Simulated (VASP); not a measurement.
Method: vdW-DF2, VASP's PBE PAW potentials (set 64) (plane waves; VASP). For the first row: Run with 520 eV cut-off, 6×6×6 Γ-centred mesh, Gaussian smearing of 0.050 eV, potentials Li_sv Se.

```tsv
system	energy (eV/atom)
Li$_{2}$Se (antifluorite)	-2.6479
Li (bcc)	-1.0348
Se (trig)	-1.6480
```

The references are the elements' solids at the same level; no temperature or zero-point terms are added.

**Question.** What is the formation energy per atom of Li$_{2}$Se?

**Answer.** The references average (2×(-1.0348) + 1×(-1.6480))/3 = -1.2392 eV, so the formation energy is -2.6479 − (-1.2392) = -1.409 eV/atom. Measured: -1.450 eV/atom at 298 K (as given by Yubo Zhang et al., npj Computational Materials (2018), doi:10.1038/s41524-018-0065-z).
